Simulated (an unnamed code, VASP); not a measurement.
# ScCuO2: VASP beside the unnamed code

Aim: how closely do two programs agree when they are given the same cell, functional and k mesh?

Calculated with the unnamed code; plane waves, with VASP 6.6.1 beside it; single point at LDA.

## (1) The starting structure

It takes space group R-3m (No. 166, trigonal). The conventional cell has a = 3.216 Å, b = 3.216 Å, c = 17.089 Å, α = 90.00°, β = 90.00°, γ = 120.00°. Cu has 2 O at 1.80 Å nearest. Sc has 6 O at 2.13 Å nearest. Nearest to O lie 1 Cu at 1.80 Å and 3 Sc at 2.13 Å. Farther neighbours and most contacts between anions are not listed.

As a file:

```cif
data_structure
_symmetry_space_group_name_H-M 'R-3m:H'
_symmetry_Int_Tables_number 166
_cell_length_a 3.2155
_cell_length_b 3.2155
_cell_length_c 17.0890
_cell_angle_alpha 90.000
_cell_angle_beta 90.000
_cell_angle_gamma 120.000
_cell_volume 153.02
loop_
_atom_site_label
_atom_site_type_symbol
_atom_site_symmetry_multiplicity
_atom_site_Wyckoff_symbol
_atom_site_fract_x
_atom_site_fract_y
_atom_site_fract_z
_atom_site_occupancy
Cu1 Cu 3 a 0.00000 0.00000 0.00000 1
Sc1 Sc 3 b 0.66667 0.33333 0.83333 1
O1 O 6 c 0.00000 0.00000 0.89480 1
```

## (2) VASP: single point, LDA

With cell and atoms fixed, the geometry can't cause a difference; cores, projectors, grids and the points listed under the comparison can.

Lines of VASP's logs that name or quote its potential files are left out.

INCAR reads:

```
SYSTEM = ScCuO2
PREC = Accurate
ENCUT = 520
EDIFF = 1E-07
NELM = 100
ISMEAR = 0
SIGMA = 0.01
LREAL = .FALSE.
ALGO = Normal
GGA = CA
NBANDS = 23
LASPH = .TRUE.
LORBIT = 11
LWAVE = .FALSE.
LCHARG = .FALSE.
KPAR = 2
```

POSCAR reads:

```
ScCuO2
1.0
    1.6077500000      0.9282348953      5.6963333333
   -1.6077500000      0.9282348953      5.6963333333
    0.0000000000     -1.8564697906      5.6963333333
Cu Sc O
1 1 2
Direct
    0.0000000000      0.0000000000      0.0000000000
    0.5000000000      0.5000000000      0.5000000000
    0.8948000000      0.8948000000      0.8948000000
    0.1052000000      0.1052000000      0.1052000000
```

KPOINTS reads:

```
Automatic mesh
0
Gamma
7 7 7
0 0 0
```

Potentials, in the order of the species: Cu, Sc_sv and O (PBE family, release 64).

The run is started by

```sh
$ mpirun -np 2 vasp_std
```

Numbers of over 12 decimals in the logs are rounded to 6 here.

Output:

```text
[banner, memory and clock lines left out]
running    2 mpi-ranks, on    1 nodes
 distrk:  each k-point on    1 cores,    2 groups
 distr:  one band on    1 cores,    1 groups

 POSCAR found type information on POSCAR CuScO
 POSCAR found :  3 types and       4 ions
|                                                                             |
|               ----> ADVICE to this user running VASP <----                  |
|                                                                             |
|     You enforced a specific xc type in the INCAR file but a different       |
|     [... a line on the potential file left out ...]
|     I HOPE YOU KNOW WHAT YOU ARE DOING!                                     |
|                                                                             |

 LDA part: xc-table for (Slater(with rela. corr.)+CA(PZ))
 , standard interpolation
 POSCAR, INCAR and KPOINTS ok, starting setup
 FFT: planning ... GRIDC
 FFT: planning ... GRID_SOFT
 FFT: planning ... GRID
 WAVECAR not read
 entering main loop
       N       E                     dE             d eps       ncg     rms          rms(c)
DAV:   1     0.422103162692E+03    0.42210E+03   -0.17021E+04  2072   0.192E+03
DAV:   2     0.234348254606E+02   -0.39867E+03   -0.38559E+03  2047   0.503E+02
DAV:   3    -0.376100144041E+02   -0.61045E+02   -0.59331E+02  3257   0.199E+02
DAV:   4    -0.398908396605E+02   -0.22808E+01   -0.21942E+01  2826   0.383E+01
DAV:   5    -0.399350543335E+02   -0.44215E-01   -0.44184E-01  3112   0.535E+00    0.200E+01
DAV:   6    -0.351751526093E+02    0.47599E+01   -0.58483E+01  3353   0.126E+02    0.117E+01
DAV:   7    -0.326705402565E+02    0.25046E+01   -0.11122E+01  2559   0.115E+02    0.511E+00
DAV:   8    -0.327395731396E+02   -0.69033E-01   -0.25238E+00  2656   0.114E+01    0.276E+00
DAV:   9    -0.326907536564E+02    0.48819E-01   -0.21028E-01  3483   0.688E+00    0.871E-01
DAV:  10    -0.326806619948E+02    0.10092E-01   -0.68668E-02  3076   0.592E+00    0.302E-01
DAV:  11    -0.326800468613E+02    0.61513E-03   -0.82667E-03  3416   0.159E+00    0.137E-01
DAV:  12    -0.326798179413E+02    0.22892E-03   -0.95744E-04  3242   0.512E-01    0.468E-02
DAV:  13    -0.326797868565E+02    0.31085E-04   -0.21021E-04  3204   0.406E-01    0.124E-02
DAV:  14    -0.326797872020E+02   -0.34548E-06   -0.47043E-05  3099   0.111E-01    0.495E-03
DAV:  15    -0.326797868745E+02    0.32744E-06   -0.15571E-06  3208   0.132E-02    0.239E-03
DAV:  16    -0.326797868117E+02    0.62853E-07   -0.27925E-07  2152   0.669E-03
   1 F= -.32679787E+02 E0= -.32679787E+02  d E =-.147622E-52
```

Hardware: 2 MPI ranks of Intel Xeon 6975P-C (Granite Rapids), shared host.

From OUTCAR (step 2):

```text
ion  position               nearest neighbor table
   1  0.000  0.000  0.000-   3 1.80   4 1.80
   2  0.500  0.500  0.500-   4 2.13   4 2.13   3 2.13   3 2.13   4 2.13   3 2.13
   3  0.895  0.895  0.895-   1 1.80   2 2.13   2 2.13   2 2.13
   4  0.105  0.105  0.105-   1 1.80   2 2.13   2 2.13   2 2.13

  LATTYP: Found a trigonal (rhomboedric) cell.
 ALAT       =     5.9912180337
 COS(alpha) =     0.8559753652

 Subroutine GETGRP returns: Found 12 space group operations
 (whereof 12 operations were pure point group operations)

The static configuration has the point symmetry D_3d.

 Found     44 irreducible k-points:

   k-points           NKPTS =     44   k-points in BZ     NKDIM =     44   number of bands    NBANDS=     23

   dimension x,y,z NGX =    48 NGY =   48 NGZ =   48
   dimension x,y,z NGXF=    96 NGYF=   96 NGZF=   96

   ENCUT  =  520.0 eV  38.22 Ry    6.18 a.u.  11.14 11.14 11.14*2*pi/ulx,y,z

   NELECT =      34.0000    total number of electrons

 k-points in reciprocal lattice and weights: Automatic mesh
   0.00000000  0.00000000  0.00000000       0.003
   0.14285714  0.00000000  0.00000000       0.017
   0.28571429  0.00000000  0.00000000       0.017
   0.42857143  0.00000000  0.00000000       0.017
   0.14285714  0.14285714  0.00000000       0.017
   0.28571429  0.14285714  0.00000000       0.035
   0.42857143  0.14285714  0.00000000       0.035
  -0.42857143  0.14285714  0.00000000       0.035
  -0.28571429  0.14285714 -0.00000000       0.035
[...]
0.42857143  0.42857143  0.42857143       0.006
  -0.42857143  0.42857143  0.42857143       0.017

 average (electrostatic) potential at core
       1 -65.9439       2 -46.3669       3 -71.2636       4 -71.2636

 E-fermi :   3.4304

 k-point     1 :       0.0000    0.0000    0.0000
  band No.  band energies     occupation
    ...
     13       1.2244      2.00000
     14       2.0353      2.00000
     15       2.0353      2.00000
     16       2.4487      2.00000
     17       2.4487      2.00000
     18       5.9235      0.00000
     19       6.5900      0.00000
     20       6.5900      0.00000
     21       7.4691      0.00000
     22       9.6225      0.00000
    ...

 k-point     2 :       0.1429    0.0000    0.0000
  band No.  band energies     occupation
    ...
     13       1.2242      2.00000
     14       2.0140      2.00000
     15       2.1205      2.00000
     16       2.5102      2.00000
     17       2.5303      2.00000
     18       6.1990      0.00000
     19       6.5124      0.00000
     20       6.8618      0.00000
     21       7.4861      0.00000
     22       9.0569      0.00000
    ...

 k-point     3 :       0.2857    0.0000    0.0000
  band No.  band energies     occupation
    ...
     13       1.5319      2.00000
     14       2.2066      2.00000
     15       2.3001      2.00000
     16       2.6925      2.00000
     17       2.7128      2.00000
     18       6.2203      0.00000
     19       6.8967      0.00000
     20       7.3806      0.00000
     21       7.3822      0.00000
     22       8.9280      0.00000
    ...

  Total       -2.0981368     -2.0981368     -2.0808119      0.0000000      0.0000000      0.0000000
  in kB      -65.9054490    -65.9054490    -65.3612495      0.0000000      0.0000000      0.0000000
  external PRESSURE =     -65.7240491 kB  Pullay stress =       0.0000000 kB

  energy-cutoff  :      520.00
  volume of cell :       51.01
      direct lattice vectors                 reciprocal lattice vectors
     1.607750000  0.928234895  5.696333333     0.310993625  0.179552253  0.058517175
    -1.607750000  0.928234895  5.696333333    -0.310993625  0.179552253  0.058517175
     0.000000000 -1.856469791  5.696333333     0.000000000 -0.359104506  0.058517175

 POSITION                                       TOTAL-FORCE (eV/Angst)
 -----------------------------------------------------------------------------------
      0.00000      0.00000      0.00000         0.000000     -0.000000     -0.000000
      0.00000      0.00000      8.54450         0.000000      0.000000      0.000000
      0.00000      0.00000     15.29124         0.000000      0.000000     -0.720374
      0.00000      0.00000      1.79776         0.000000     -0.000000      0.720374
 -----------------------------------------------------------------------------------
    total drift:                               -0.000000      0.000000     -0.000000

  FREE ENERGIE OF THE ION-ELECTRON SYSTEM (eV)
  ---------------------------------------------------
  free  energy   TOTEN  =       -32.6797868117 eV

  energy  without entropy=      -32.6797868117  energy(sigma->0) =      -32.67978681

 total charge
# of ion       s       p       d       tot
------------------------------------------
    1        0.454   0.353   9.241  10.048
    2        2.207   6.257   1.056   9.520
    3        1.540   3.486   0.000   5.026
    4        1.540   3.486   0.000   5.026
--------------------------------------------------
tot          5.742  13.582  10.297  29.620

[... 3 further parts left out ...]
```

This run has no spin polarisation, so a moment on Cu, if there is one, isn't seen.

## (3) the unnamed code: single point, LDA

The unnamed code runs on its default PAW (the set named soft_2) files.

The same cell, functional (in two slightly different forms), mesh and smearing now go to the unnamed code, which takes its cutoff from its data sets.

input.yaml reads:

```yaml
crystal:
  lattice:
    - [1.60775, 0.9282348953, 5.6963333333]
    - [-1.60775, 0.9282348953, 5.6963333333]
    - [0.0, -1.8564697906, 5.6963333333]
  atoms:
    - { symbol: Cu, position: [0.0, 0.0, 0.0] }
    - { symbol: Sc, position: [0.5, 0.5, 0.5] }
    - { symbol: O, position: [0.8948, 0.8948, 0.8948] }
    - { symbol: O, position: [0.1052, 0.1052, 0.1052] }
hamiltonian:
  xc: lda
  pseudopotentials: { kind: paw }
kpoints:
  mp_grid: { grid: [7, 7, 7] }
scf:
  occupations: { method: gaussian, width: 0.01 }
  n_extra_bands: 5
output:
  forces: true
  stress: true
  eigenvalues: true
```

The run is started by

```sh
$ dft run input.yaml --threads 2 --pin off --max-ram 4608MiB --backend cpu --events-out ev --progress --plain --runs-dir out
```

Output:

```text
basis.fft_grid_basis auto: the FFT boxes are laid along the combinations [[1, 0, -1], [0, 1, -1], [0, 0, 1]] of the cell's own vectors, 3.216, 3.216 and 5.991 Å long. The dense box has 24×24×45 points. Along the cell's own vectors, as sized, it would have 45×45×45, 3.52 times as many. Of the 12 symmetry operations that the crystal satisfies within crystal.symmetry.tolerance (time reversal apart; of a slab, those that [...]
scf.n_extra_bands = 5 over 21 filled bands (N_el = 42.0): the run solves 26 bands
Engine: dft, aarch64-unknown-linux-gnu
Pseudopotentials: kind: paw
Pseudopotential: Cu, paw, valence charge 19, recommended cutoff 420 eV (normal), Cu.paw
Pseudopotential: Sc, paw, valence charge 11, recommended cutoff 420 eV (normal), Sc.paw
Pseudopotential: O, paw, valence charge 6, recommended cutoff 420 eV (normal), O.paw
Functional definition: SPW92
  exchange = slater_x
  correlation = pw_c
Crystal: 4 atoms, lattice volume = 51.006 Å³
Basis set: ecut = 420 eV, 1003 PW (Γ), FFT grids on a1−a3, a2−a3, a3
Bands: 26, of which v1, the nominal top of the filled ones, is band 21 counted from 1 (20 counted from 0)
Symmetry: 12 space group operations
Space group: R-3m (ITA 166), of the structure as read, at distance tolerance 3.7e-5 Å
k-points: 44 of 343
Non-local potential: Cu, projectors of the file, l = 0: 3, l = 1: 2, l = 2: 3, l = 3: 1
Non-local potential: Sc, projectors of the file, l = 0: 3, l = 1: 2, l = 2: 3, l = 3: 1
Non-local potential: O, projectors of the file, l = 0: 2, l = 1: 2, l = 2: 1
PAW form: soft (Blöchl's): semilocal exchange-correlation on the pseudo side does not see the compensation charge
PAW frozen core: Cu, regenerated for the run's functional, and the local potential with it (the file was generated under x = pbe(κ = 0.804, μ = 0.219515), c = pbe(β = 0.066725))
PAW frozen core: Sc, regenerated for the run's functional, and the local potential with it (the file was generated under x = pbe(κ = 0.804, μ = 0.219515), c = pbe(β = 0.066725))
PAW frozen core: O, regenerated for the run's functional, and the local potential with it (the file was generated under x = pbe(κ = 0.804, μ = 0.219515), c = pbe(β = 0.066725))
PAW one-centre angular grid: Cu, 590 points (default); XC on 64 Gauss nodes
PAW one-centre angular grid: Sc, 590 points (default); XC on 64 Gauss nodes
PAW one-centre angular grid: O, 110 points (default); XC on 64 Gauss nodes
Initial density: superposition of atomic densities (neutral atoms: chi_scale 0, normalization atom), corrected by the library's trained network
Initial wavefunctions: pseudopotential atomic-orbital guess
Functional: x = slater, c = lda
SCF iter   1: F=—  HF=-9759.938270 eV  |F-HF|=—  |Δ(HF+E_count)|=         —  Δρ=2.02e-2  dr2=1.61e-1  ethr=1.77e-3  ⟨swp⟩=5.5  Hψ=4188  notcnv=0
preconditioner: auto → none  [insulator: Δε(μ)=2.041 eV  Ē_g=13.169 eV  σ=0.010 eV  W_gap=1.00  n_scr=16 (ndim 8)  ℏωp=29.4 eV  f_vac=0.015  D(μ)=0.00/eV (n_scr^D=0)  ε∞_Penn≈6.0]
SCF iter   2: F=—  HF=-9759.945078 eV  |F-HF|=—  |Δ(HF+E_count)|=   6.81e-3  Δρ=2.23e-2  dr2=1.95e-1  ethr=3.82e-4  ⟨swp⟩=2.1  Hψ=2261  notcnv=0  defer=44
SCF iter   3: F=—  HF=-9759.901666 eV  |F-HF|=—  |Δ(HF+E_count)|=   4.34e-2  Δρ=4.65e-3  dr2=5.59e-3  ethr=3.82e-4  ⟨swp⟩=2.0  Hψ=1737  notcnv=0  defer=44
SCF iter   4: F=—  HF=-9759.900733 eV  |F-HF|=—  |Δ(HF+E_count)|=   9.33e-4  Δρ=1.71e-3  dr2=8.26e-4  ethr=1.33e-5  ⟨swp⟩=2.3  Hψ=2081  notcnv=0  defer=44
SCF iter   5: F=—  HF=-9759.900522 eV  |F-HF|=—  |Δ(HF+E_count)|=   2.11e-4  Δρ=8.05e-4  dr2=1.19e-4  ethr=1.97e-6  ⟨swp⟩=2.0  Hψ=1758  notcnv=0  defer=44
SCF iter   6: F=—  HF=-9759.900493 eV  |F-HF|=—  |Δ(HF+E_count)|=   2.92e-5  Δρ=2.14e-4  dr2=8.40e-6  ethr=2.83e-7  ⟨swp⟩=2.0  Hψ=1991  notcnv=0  defer=44
SCF iter   7: F=—  HF=-9759.900489 eV  |F-HF|=—  |Δ(HF+E_count)|=   4.18e-6  Δρ=1.95e-5  dr2=1.76e-7  ethr=2.00e-8  ⟨swp⟩=2.2  Hψ=1833  notcnv=0  defer=44
SCF iter   8: F=-9759.900489 eV  HF=-9759.900489 eV  |F-HF|=1.12e-8  |Δ(HF+E_count)|=   3.32e-8  Δρ=8.24e-6  dr2=1.70e-8  ethr=2.38e-10  ⟨swp⟩=7.4  Hψ=4601  notcnv=0
SCF 1 converged in 8 iterations: F = -9759.900489 eV  dr2 = 1.70e-8
  greatest PAW one-centre occupation: 1.000 electrons in one spin orbital (limit 2), on the Cu atom at site 0 (counted from 0), in its partial waves of l = 0
SCF converged after 8 iterations
Free energy (F): -9759.900489 eV
Harris-Foulkes:  -9759.900489 eV  (|F-HF|=1.12e-8)
Internal energy: -9759.900489 eV  (E = F + TS)
E sigma→0 (E₀):  -9759.900489 eV
Fermi energy:    10.153007 eV
--- Per-component energies (eV) ---
  E_band       = -639.465971
  E_kinetic    = 910.501136
  E_local      = -6622.663910  (includes V_loc(G=0)·N_el)
  E_nonlocal   = 580.119158
  E_hartree    = 2784.068327
  E_xc         = -337.231743
  E_vxc        = -430.601874  (∫ρ·V_xc dr)
  E_paw        = -2798.713868  (= ΣΔE_a)
  E_vpaw       = -644.971564  (= ΣTr[D̂ρ^β])
  E_aug_tail   = 0.005213  (compensation charges beyond the density's cutoff)
  E_ewald      = -4276.933228
  E_core_change = 0.948426  (= ΣΔE_core)
  E_smearing   = -0.000000  (= −TS)
  E_closure    = 0.000000  (closes the sum)
  Σ components = -9759.900489   (vs F -9759.900489, Δ=0.00e0)
--- Forces (eV/Å), atoms counted from 1 ---
  atom   1  Cu     0.00000000     0.00000000     0.00000000
  atom   2  Sc    -0.00000000     0.00000000     0.00000000
  atom   3  O      0.00000000     0.00000000    -0.66012959
  atom   4  O     -0.00000000    -0.00000000     0.66012959
  max |Σ_I F_I| component: 2.22e-16 eV/Å
--- Stress (GPa, compression-positive) ---
       -7.383986       0.000000       0.000000
        0.000000      -7.383986      -0.000000
        0.000000      -0.000000      -8.828241
  P = ⅓ Tr σ = -7.8654 GPa (-78.654 kbar)
--- Band table (eV; the first three rows and the last of 44) ---
  k-point 0: bands = [... 17 lower, 7.7880, 7.7880, 8.1927, 8.1927, 11.6532, 12.3281, 12.3281, 13.2031, ... 1 higher]
  k-point 1: bands = [... 17 lower, 7.7655, 7.8736, 8.2519, 8.2726, 11.9280, 12.2480, 12.5978, 13.2199, ... 1 higher]
  k-point 2: bands = [... 17 lower, 7.9499, 8.0551, 8.4300, 8.4524, 11.9559, 12.6230, 13.1126, 13.1158, ... 1 higher]
  k-point 43: bands = [... 17 lower, 7.7578, 7.8709, 8.7013, 8.8079, 12.0440, 12.5690, 12.8192, 13.0811, ... 1 higher]
```

Elapsed: 3.2 s, on 2 threads of Arm Neoverse N1, shared host; peak memory 0.34 GiB.

The run ends at a pressure of -7.87 GPa, with forces up to 0.66 eV/Å.

## (4) Comparison

Known differences besides the potentials themselves: the two LDA forms differ slightly; the data sets hold 42 valence electrons in the unnamed code (default PAW (the set named soft_2) files) and 34 in VASP; the cutoff is 420 eV in the unnamed code and 520 eV in VASP; the unnamed code makes its cores anew for this functional, VASP keeps those of its PBE data sets; VASP's log shows a relativistic correction to its local exchange, the unnamed code's none. Total energies have different zeros and are not compared.

The two programs side by side:

| quantity | unnamed code | VASP | difference |
| --- | --- | --- | --- |
| pressure (GPa) | -7.87 | -6.57 | -1.29 |
| pressure without the unnamed code's Pulay correction (GPa) | -8.52 | -6.57 | -1.94 |
| gap on the k mesh (eV) | 2.177 | 2.184 | -0.007 |

Forces (eV/Å; atoms numbered as in POSCAR):

| atom | unnamed code x, y, z | VASP x, y, z |
| --- | --- | --- |
| Cu1 | 0.000, 0.000, 0.000 | 0.000, 0.000, 0.000 |
| Sc2 | 0.000, 0.000, 0.000 | 0.000, 0.000, 0.000 |
| O3 | 0.000, 0.000, -0.660 | 0.000, 0.000, -0.720 |
| O4 | 0.000, 0.000, 0.660 | 0.000, 0.000, 0.720 |

The forces differ by 25 meV/Å r.m.s., which is 8.4 % of the r.m.s. force of 0.29 eV/Å (both taken over all components). A gap on the mesh is an upper bound, since the band edges may lie between its points. The unnamed code's pressure holds a Pulay correction of 0.65 GPa; VASP's holds none.

## (5) What the set-up changes

Further runs change the set-up of one program: the unnamed code's method, potentials or start, or VASP's data sets, cutoff or form of LDA. The table gives the unnamed code less VASP for each quantity, since a change that brings one quantity closer may part another.

| run | r.m.s. force difference (meV/Å) | pressure (GPa) | gap on the k mesh (eV) | pressure without the unnamed code's Pulay correction (GPa) |
| --- | --- | --- | --- | --- |
| as above | 25 | -1.3 | -0.0071 | -1.9 |
| cores kept as stored | 22 | -1.2 | -0.011 | -1.8 |
| unnamed code's larger PAW set (cutoff 1050 eV) | 14 | -1.1 | -0.0090 |  |
| norm-conserving potentials (cutoff 1252 eV) | 4.4 | -1.4 | -0.017 |  |

Wall times of the further runs, in the table's order: the unnamed code 3.1 s, the unnamed code 12 s and the unnamed code 16 s, on 2 threads of Arm Neoverse N1, shared host.

## (6) Summary of results

```
r.m.s. force difference (single point, LDA) : 8.4 % of the r.m.s. force
difference in pressure (single point, LDA)  : -1.3 GPa
```

In words: The r.m.s. force difference is 8.4 % of the r.m.s. force (single point, LDA), beyond the 3 % picked in this series as the mark of a large difference. By the marks of this series, far apart in the single point, LDA pair: the r.m.s. force difference, 8.4 % of the r.m.s. force and the difference in pressure, -1.3 GPa. Single point, LDA, cores kept as stored: the difference in gap on the k mesh goes from -0.0071 to -0.011 eV. Single point, LDA, the unnamed code's larger PAW set (cutoff 1050 eV): r.m.s. force difference goes from 25 to 14 meV/Å; the difference in gap on the k mesh goes from -0.0071 to -0.0090 eV. Single point, LDA, norm-conserving potentials (cutoff 1252 eV): r.m.s. force difference goes from 25 to 4.4 meV/Å; the difference in gap on the k mesh goes from -0.0071 to -0.017 eV. 1 further run of this series is not shown here. Such differences can come from data sets, numerical settings and the points named under the comparisons, not from the functional's error against experiment.

[Lines on the potential files, build, host, timing and source positions are cut from VASP's logs without a mark.]

[Logs are printed without paths, hosts, clocks, repeated set-up lines and the standing remarks that a program may print on its own settings, such as how far it seeks lower states.]

[Hosts, paths, dates, database ids (printed as entryN), source tags and the programs' standing remarks are cut or masked in the printed files.]
